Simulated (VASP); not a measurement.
# AlP: quasiparticle gap against volume, fitted and tested on a withheld row

The database entry behind the starting cell differs from later determinations by our own check (0.1 to 0.3 % short, probably kX units), so it need not match the best structure at ambient conditions.

System: AlP, 1 P and 1 Al in the cell, space group F-43m. From the study “AlP: quasiparticle gap under strain”.

Method: G0W0 on PBE; plane waves and PAW (P_GW, Al_GW) (VASP 6.6.1). Settings shared by all rows: GW level G0W0, ENCUTGW 150, bands in the sums 176, NOMEGA 48, PAW datasets (P_GW, Al_GW), PAW release PBE 64, 6×6×6 k-mesh, ENCUT 300 eV, ISMEAR 0, SIGMA 0.01 eV. A straight line through gap against the logarithm of the volume has a slope of +1.62 eV for G0W0 and +2.01 eV for PBE, which is 24 % steeper; it misses the G0W0 points by up to 5 meV. A parabola through the other points puts the gap at ratio 1.03 at 2.387 eV, against 2.387 eV computed; left out in turn, the inner points are missed by up to 1 meV.

Each row is one run; the cell is scaled evenly and the fractional positions agree within 0.0002.

Computed values, one withheld:

| volume (Å³/atom) | quasiparticle gap (eV) |
| --- | --- |
| 19.031 | 2.2318 |
| 19.639 | 2.2894 |
| 20.246 | 2.3420 |
| 20.853 | ? |
| 21.461 | 2.4265 |

Fit the rows given and predict the quasiparticle gap at volume = 20.853 Å³/atom.

**Law.** While the same band edges bound the gap, it moves smoothly with the deformation; a parabola in u = ln(V/20.246) holds the slope and its change. In symbols, E_g = c0 + c1 u + c2 u², with quasiparticle gap in eV.

**Fit.** Least squares on 4 rows gives c0 = 2.34154, c1 = 1.61315 and c2 = -2.64301.

| volume (Å³/atom) | u | computed | fit | computed − fit |
| --- | --- | --- | --- | --- |
| 19.031 | -0.061888 | 2.2318 | 2.23158 | 0.00022 |
| 19.639 | -0.03044 | 2.2894 | 2.28999 | -0.00059 |
| 20.246 | 0 | 2.3420 | 2.34154 | 0.00046 |
| 21.461 | 0.05828 | 2.4265 | 2.42658 | -0.00008 |

The slope at u = 0 is 1.61 eV per unit of ln V, the volume deformation potential of the gap.

**Prediction.** At volume = 20.853 Å³/atom, u = 0.029541, so the law predicts 2.38689 eV. The computed value is 2.3874 eV, 0.00051 above the prediction (under 0.1 % of it). The row lies between fitted rows, so this is an interpolation.

Measured cost of this study's runs, whether or not they are used above (VASP, PBE, AlP, 2 atoms, k-mesh 6×6×6, cutoff 300 eV), all on 8 MPI ranks of Intel Xeon Platinum 8488C (Sapphire Rapids), shared host:

| run | bands | screening cutoff | runs | wall time |
| --- | --- | --- | --- | --- |
| SCF and bands | – | – | 1 | 5 s |
| empty bands | – | – | 5 | 3.2 to 4 s each |
| G0W0 | 176 | 150 eV | 5 | 88 s to 2.5 min each |
| SCF | – | – | 4 | 2.6 to 3 s each |

Each time is that of one step. Some steps read the files of earlier runs, which need not all be listed here.

[Hosts, paths, dates, database ids (printed as entryN), source tags and the programs' standing remarks are cut or masked in the printed files.]

[Pressures printed for these runs are not shown converged in the cutoff: they can be off by several GPa and have the wrong sign.]

[In band tables of VASP the shares of atoms and orbitals are scaled to a sum of 1 inside the atoms' spheres.]
